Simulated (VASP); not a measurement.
# YSb (Fm-3m) in VASP: single point with PBEsol

Aim: the single point of YSb with PBEsol.

Everything below comes from runs of VASP 6.6.1. Logs are shortened: lines on timing, memory, paths and dates and some standing lists are left out, and cuts for length are marked.

## (1) The cell of the first run

Symmetry: Fm-3m, No. 225, cubic system. The conventional cell has a = 6.190 Å, b = 6.190 Å, c = 6.190 Å, α = 90.00°, β = 90.00°, γ = 90.00°. Within 4.1 Å of Y (site symmetry m-3m) lie 6 Sb at 3.10 Å. Within 4.1 Å of Sb (site symmetry m-3m) lie 6 Y at 3.10 Å.

## (2) Single point, PBEsol

POSCAR

```
YSb
1.0
    0.0000000000      3.0950000000      3.0950000000
    3.0950000000      0.0000000000      3.0950000000
    3.0950000000      3.0950000000      0.0000000000
Y Sb
1 1
Direct
    0.5000000000      0.5000000000      0.5000000000
    0.0000000000      0.0000000000      0.0000000000
```

INCAR.step1

```
SYSTEM = YSb
ALGO = Normal
EDIFF = 1E-6
ENCUT = 400
GGA = PS
GGA_COMPAT = .FALSE.
ISIF = 2
ISMEAR = 0
LASPH = .TRUE.
LCHARG = .TRUE.
LMAXMIX = 4
LORBIT = 11
LREAL = .FALSE.
LWAVE = .FALSE.
NBANDS = 15
NEDOS = 2001
NELM = 120
PREC = Accurate
SIGMA = 0.05
```

KPOINTS.step1

```
k-points
0
G
  10 10 10
  0 0 0
```

INCAR.step2

```
SYSTEM = YSb
ALGO = Normal
EDIFF = 1E-6
ENCUT = 400
GGA = PS
GGA_COMPAT = .FALSE.
ICHARG = 11
ISIF = 2
ISMEAR = -5
LASPH = .TRUE.
LCHARG = .FALSE.
LMAXMIX = 4
LORBIT = 11
LREAL = .FALSE.
LWAVE = .FALSE.
NBANDS = 15
NEDOS = 2001
NELM = 120
PREC = Accurate
SIGMA = 0.05
```

KPOINTS.step2

```
k-points
0
G
  15 15 15
  0 0 0
```

Potentials or basis: VASP PAW PBE potentials, release 64 (Y_sv, Sb).

The run is started by

```
$ cat potpaw_PBE.64/Y_sv/POTCAR potpaw_PBE.64/Sb/POTCAR > POTCAR
$ cp INCAR.step1 INCAR
$ cp KPOINTS.step1 KPOINTS
$ mpirun -np 1 vasp_std > vasp.out
$ cp INCAR.step2 INCAR
$ cp KPOINTS.step2 KPOINTS
$ mpirun -np 1 vasp_std > vasp.out
```

OUTCAR:

```text
SYSTEM = YSb
   EDIFF = 1E-6
   ENCUT = 400
   GGA = PS
   ICHARG = 11
   ISIF = 2
   ISMEAR = -5
   LASPH = .TRUE.
   LORBIT = 11
   LREAL = .FALSE.
   NELM = 120
   PREC = Accurate

 ion  position               nearest neighbor table
   1  0.500  0.500  0.500-   2 3.10   2 3.10   2 3.10   2 3.10   2 3.10   2 3.10
   2  0.000  0.000  0.000-   1 3.10   1 3.10   1 3.10   1 3.10   1 3.10   1 3.10

  LATTYP: Found a face centered cubic cell.
 ALAT       =     6.1900000000

  Lattice vectors:

 A1 = (   0.0000000000,   3.0950000000,   3.0950000000)
 A2 = (   3.0950000000,   0.0000000000,   3.0950000000)
 A3 = (   3.0950000000,   3.0950000000,   0.0000000000)

Analysis of symmetry for initial positions (statically):
=====================================================================
 Subroutine PRICEL returns:
 Original cell was already a primitive cell.

 Routine SETGRP: Setting up the symmetry group for a
 face centered cubic supercell.

 Subroutine GETGRP returns: Found 48 space group operations
 (whereof 48 operations were pure point group operations)
 out of a pool of 48 trial point group operations.

The static configuration has the point symmetry O_h .

Analysis of symmetry for dynamics (positions and initial velocities):
=====================================================================
 Subroutine PRICEL returns:
 Original cell was already a primitive cell.

 Routine SETGRP: Setting up the symmetry group for a
 face centered cubic supercell.

 Subroutine GETGRP returns: Found 48 space group operations
 (whereof 48 operations were pure point group operations)
 out of a pool of 48 trial point group operations.

The dynamic configuration has the point symmetry O_h .

 Subroutine INISYM returns: Found 48 space group operations
 (whereof 48 operations are pure point group operations),
 and found     1 'primitive' translations

----------------------------------------------------------------------------------------

                                     Primitive cell

  volume of cell :      59.2942

  direct lattice vectors                    reciprocal lattice vectors
     0.000000000  3.095000000  3.095000000    -0.161550889  0.161550889  0.161550889
     3.095000000  0.000000000  3.095000000     0.161550889 -0.161550889  0.161550889
     3.095000000  3.095000000  0.000000000     0.161550889  0.161550889 -0.161550889

  length of vectors
     4.376990976  4.376990976  4.376990976     0.279814347  0.279814347  0.279814347

  position of ions in fractional coordinates (direct lattice)
     0.500000000  0.500000000  0.500000000
     0.000000000  0.000000000  0.000000000

  ion indices of the primitive-cell ions
   primitive index   ion index
                 1           1
                 2           2

----------------------------------------------------------------------------------------

 KPOINTS: k-points

Automatic generation of k-mesh.
 Grid dimensions read from file:
 generate k-points for:   15   15   15

 Generating k-lattice:

  Cartesian coordinates                     Fractional coordinates (reciprocal lattice)
    -0.010770059  0.010770059  0.010770059     0.066666667  0.000000000  0.000000000
     0.010770059 -0.010770059  0.010770059     0.000000000  0.066666667  0.000000000
     0.010770059  0.010770059 -0.010770059     0.000000000  0.000000000  0.066666667

  Length of vectors
     0.018654290  0.018654290  0.018654290

  Shift w.r.t. Gamma in fractional coordinates (k-lattice)
     0.000000000  0.000000000  0.000000000

 TETIRR: Found    484 inequivalent tetrahedra from    20250

 Subroutine IBZKPT returns following result:
 ===========================================

 Found    120 irreducible k-points:

 Following reciprocal coordinates:
            Coordinates               Weight
  0.000000  0.000000  0.000000      1.000000
  0.066667  0.000000  0.000000      8.000000
  0.133333  0.000000  0.000000      8.000000
  0.200000  0.000000  0.000000      8.000000
  0.266667  0.000000  0.000000      8.000000
  0.333333  0.000000  0.000000      8.000000
[... 16 lines left out ...]
  0.133333  0.133333  0.000000      6.000000
  0.200000  0.133333  0.000000     24.000000
 [... further k-points ...]
   k-points           NKPTS =    120   k-points in BZ     NKDIM =    120   number of bands    NBANDS=     15
   number of dos      NEDOS =   2001   number of ions     NIONS =      2
   total plane-waves  NPLWV =  27000
   dimension x,y,z NGX =    30 NGY =   30 NGZ =   30
   dimension x,y,z NGXF=    60 NGYF=   60 NGZF=   60
   ions per type =               1   1
   NGX,Y,Z   is equivalent  to a cutoff of  11.39, 11.39, 11.39 a.u.
   NGXF,Y,Z  is equivalent  to a cutoff of  22.79, 22.79, 22.79 a.u.
 SYSTEM =  YSb
   PREC   = accura    normal or accurate (medium, high low for compatibility)
   ISTART =      0    job   : 0-new  1-cont  2-samecut
   ICHARG =     11    charge: 1-file 2-atom 10-const
   ISPIN  =      1    spin polarized calculation?
   LNONCOLLINEAR =      F non collinear calculations
   LSORBIT =      F    spin-orbit coupling
   LASPH  =      T    aspherical Exc in radial PAW
   ENCUT  =  400.0 eV  29.40 Ry    5.42 a.u.   7.14  7.14  7.14*2*pi/ulx,y,z
   NELM   =    120;   NELMIN=  2; NELMDL=  0     # of ELM steps
   EDIFF  = 0.1E-05   stopping-criterion for ELM
   LREAL  =      F    real-space projection
   EDIFFG = 0.1E-04   stopping-criterion for IOM
   NSW    =      0    number of steps for IOM
   IBRION =     -1    ionic relax: 0-MD 1-quasi-New 2-CG
   NFREE  =      0    steps in history (QN), initial steepest desc. (CG)
   ISIF   =      2    stress and relaxation
   ISYM   =      2    0-nonsym 1-usesym 2-fastsym
   POTIM  = 0.5000    time-step for ionic-motion
   TEBEG  =    0.0;   TEEND  =   0.0 temperature during run
   PSTRESS=    0.0 pullay stress
   NELECT =      16.0000    total number of electrons
   NUPDOWN=      -1.0000    fix difference up-down
   EMIN   =  10.00;   EMAX   =-10.00  energy-range for DOS
   EFERMI =   0.00;   METHOD = LEGACY
   ISMEAR =    -5;   SIGMA  =   0.05  broadening in eV -4-tet -1-fermi 0-gaus
   EFERMI_NEDOS =   21; number of points for ismear=-14 and -15
   IALGO  =     38    algorithm
   IMIX   =      4    mixing-type and parameters
     AMIX     =   0.40;   BMIX     =  1.00
     AMIX_MAG =   1.60;   BMIX_MAG =  1.00
  volume/ion in A,a.u.               =      29.65       200.07
  Fermi-wavevector in a.u.,A,eV,Ry     =   1.057899  1.999139 15.226962  1.119150
  Thomas-Fermi vector in A             =   2.193189
   LORBIT       =     11    0 simple, 1 ext, 2 COOP (PROOUT), +10 PAW based schemes
   GGA     = PS    functional components
   LHFCALC =     F    Hartree Fock is set to
   AEXX    =    0.0000 exact exchange contribution
   IVDW    =     0    specifies the selected vdW correction
   LEPSILON=     F    determine dielectric tensor
   LRPA    =     F    only Hartree local field effects (RPA)
 non-spin polarized calculation
 Fermi weights with tetrahedron method with Bloechl corrections
  energy-cutoff  :      400.00
  volume of cell :       59.29
 maximum number of plane-waves:      1091
 NGX is ok and might be reduce to    30

 number of electron      16.0000001 magnetization

 Free energy of the ion-electron system (eV)
  ---------------------------------------------------
  ext. energy  EPLUGINS =         0.00000000
  ---------------------------------------------------
  free energy    TOTEN  =       -13.76424592 eV

  energy without entropy =      -13.76424592  energy(sigma->0) =      -13.76424592

 E-fermi :   5.0178     XC(G=0):  -9.7915

 val. band max:        5.1237630251   @ k =   0.0667   0.0000   0.0000
 cond. band min:       5.0151036185   @ k =   0.4000   0.3333   0.0000
 fundamental gap:     -0.1086594066
 Fermi energy:         5.0177799061

 k-point     1 :       0.0000    0.0000    0.0000
  band No.  band energies     occupation
      1     -37.8007      2.00000
      2     -17.7815      2.00000
      3     -17.7815      2.00000
      4     -17.7815      2.00000
      5      -4.8639      2.00000
      6       5.7402     -0.42941
      7       5.7402      0.00000
      8       5.7402      0.00000
      9       6.0641      0.00000
     10       6.0641      0.00000
     11       6.0641      0.00000
     12       6.6845      0.00000
     13       6.6845      0.00000
     14       8.8467      0.00000
     15      11.4789      0.00000

 k-point     2 :       0.0667    0.0000    0.0000
  band No.  band energies     occupation
      1     -37.8005      2.00000
      2     -17.7860      2.00000
      3     -17.7817      2.00000
      4     -17.7817      2.00000
      5      -4.8169      2.00000
      6       5.1238      1.18842
      7       5.3382     -0.10891
      8       5.3382     -0.21369
      9       6.1808      0.00000
     10       6.1808      0.00000
     11       6.3712      0.00000
     12       7.0922      0.00000
     13       7.0922      0.00000
     14       9.1776      0.00000
     15      11.6219      0.00000

 k-point     3 :       0.1333    0.0000    0.0000
  band No.  band energies     occupation
      1     -37.7999      2.00000
      2     -17.7987      2.00000
      3     -17.7822      2.00000
      4     -17.7822      2.00000
      5      -4.6791      2.00000
      6       4.2265      2.00444
      7       4.7805      2.02865
      8       4.7805      2.08888
      9       6.3446      0.00000
     10       6.3446      0.00000
     11       6.5573      0.00000
     12       7.8470      0.00000
     13       7.8470      0.00000
     14       9.9400      0.00000
     15      11.9854      0.00000

 k-point     4 :       0.2000    0.0000    0.0000
  band No.  band energies     occupation
      1     -37.7990      2.00000
      2     -17.8173      2.00000
      3     -17.7831      2.00000
      4     -17.7831      2.00000
      5      -4.4610      2.00000
      6       3.3114      2.00000
      7       4.2799      2.00000
      8       4.2799      2.00000
      9       6.5843      0.00000
     10       6.5843      0.00000
     11       6.6774      0.00000
     12       8.6867      0.00000
     13       8.6867      0.00000
     14      10.6810      0.00000
     15      12.3274      0.00000
[... 307 lines left out ...]
 k-point    22 :      -0.0667    0.0667    0.0000
  band No.  band energies     occupation
      1     -37.8001      2.00000
      2     -17.7919      2.00000
      3     -17.7843      2.00000
      4     -17.7809      2.00000
      5      -4.7402      2.00000
      6       4.5620      2.07482
      7       4.9293      1.57255
      8       5.0388      1.17561
      9       6.1510      0.00000
     10       6.4633      0.00000
     11       6.6674      0.00000
     12       7.0705      0.00000
     13       7.7735      0.00000
     14       9.6761      0.00000
     15      11.8421      0.00000

 k-point    23 :       0.1333    0.1333    0.0000
  band No.  band energies     occupation
      1     -37.7996      2.00000
      2     -17.7956      2.00000
      3     -17.7869      2.00000
      4     -17.7869      2.00000
      5      -4.6277      2.00000
      6       3.7943      2.00000
      7       4.9195      1.94421
      8       4.9195      1.94641
      9       5.7094      0.00000
     10       6.8022      0.00000
     11       7.2289      0.00000
     12       7.2289      0.00000
     13       7.7635      0.00000
     14      10.6692      0.00000
     15      12.1856      0.00000

 k-point    24 :       0.2000    0.1333    0.0000
  band No.  band energies     occupation
      1     -37.7989      2.00000
      2     -17.8076      2.00000
      3     -17.7894      2.00000
      4     -17.7876      2.00000
      5      -4.4793      2.00000
      6       3.2599      2.00000
      7       4.5190      2.00000
      8       4.6446      2.00000
      9       5.7440      0.00000
     10       6.8716      0.00000
     11       7.3677      0.00000
     12       7.7451      0.00000
     13       8.2758      0.00000
     14      11.4638      0.00000
     15      12.5362      0.00000

 [... further k-points ...]

------------------------ aborting loop because EDIFF is reached ----------------------------------------

  FORCE on cell =-STRESS in cart. coord.  units (eV):
  Direction    XX          YY          ZZ          XY          YZ          ZX
  --------------------------------------------------------------------------------------
  -------------------------------------------------------------------------------------
  Total       -0.7701987     -0.7701987     -0.7701987      0.0000000      0.0000000      0.0000000
  in kB      -20.8114058    -20.8114058    -20.8114058      0.0000000      0.0000000      0.0000000
  external PRESSURE =     -20.8114058 kB  Pullay stress =       0.0000000 kB

 VOLUME and BASIS-vectors are now :
 -----------------------------------------------------------------------------
  energy-cutoff  :      400.00
  volume of cell :       59.29
      direct lattice vectors                 reciprocal lattice vectors
     0.000000000  3.095000000  3.095000000    -0.161550889  0.161550889  0.161550889
     3.095000000  0.000000000  3.095000000     0.161550889 -0.161550889  0.161550889
     3.095000000  3.095000000  0.000000000     0.161550889  0.161550889 -0.161550889

 POSITION                                       TOTAL-FORCE (eV/Angst)
 -----------------------------------------------------------------------------------
      3.09500      3.09500      3.09500         0.000000      0.000000     -0.000000
      0.00000      0.00000      0.00000        -0.000000     -0.000000      0.000000
 -----------------------------------------------------------------------------------
    total drift:                                0.000000     -0.000000      0.000000

  FREE ENERGIE OF THE ION-ELECTRON SYSTEM (eV)
  ---------------------------------------------------
  free  energy   TOTEN  =       -13.7642459202 eV

  energy  without entropy=      -13.7642459202  energy(sigma->0) =      -13.76424592

 total charge

# of ion       s       p       d       f       tot
--------------------------------------------------
    1        2.169   6.292   0.939   0.026   9.426
    2        1.117   1.442   0.013   0.000   2.572
--------------------------------------------------
tot          3.286   7.734   0.951   0.026  11.998
```

Wall time 78 s (1 thread of Intel Xeon 8481C, shared host); peak memory 0.23 GiB.

What came out:

| Property | Result |
| --- | --- |
| Valence electrons inside the program's atomic spheres | Y 9.43; Sb 2.57 |

Levels at points of the mesh, in eV from the Fermi level:
| k point | band 4 | band 5 | band 6 | band 7 | band 8 | band 9 | band 10 | band 11 | band 12 | band 13 |
| --- | --- | --- | --- | --- | --- | --- | --- | --- | --- | --- |
| (0.00, 0.00, 0.00) | -22.80 | -9.88 | 0.72 | 0.72 | 0.72 | 1.05 | 1.05 | 1.05 | 1.67 | 1.67 |

Caveat: the PAW data sets were made with another functional, which shifts forces and pressure a little; spin-orbit coupling is left out, which moves the levels of the heavy elements.
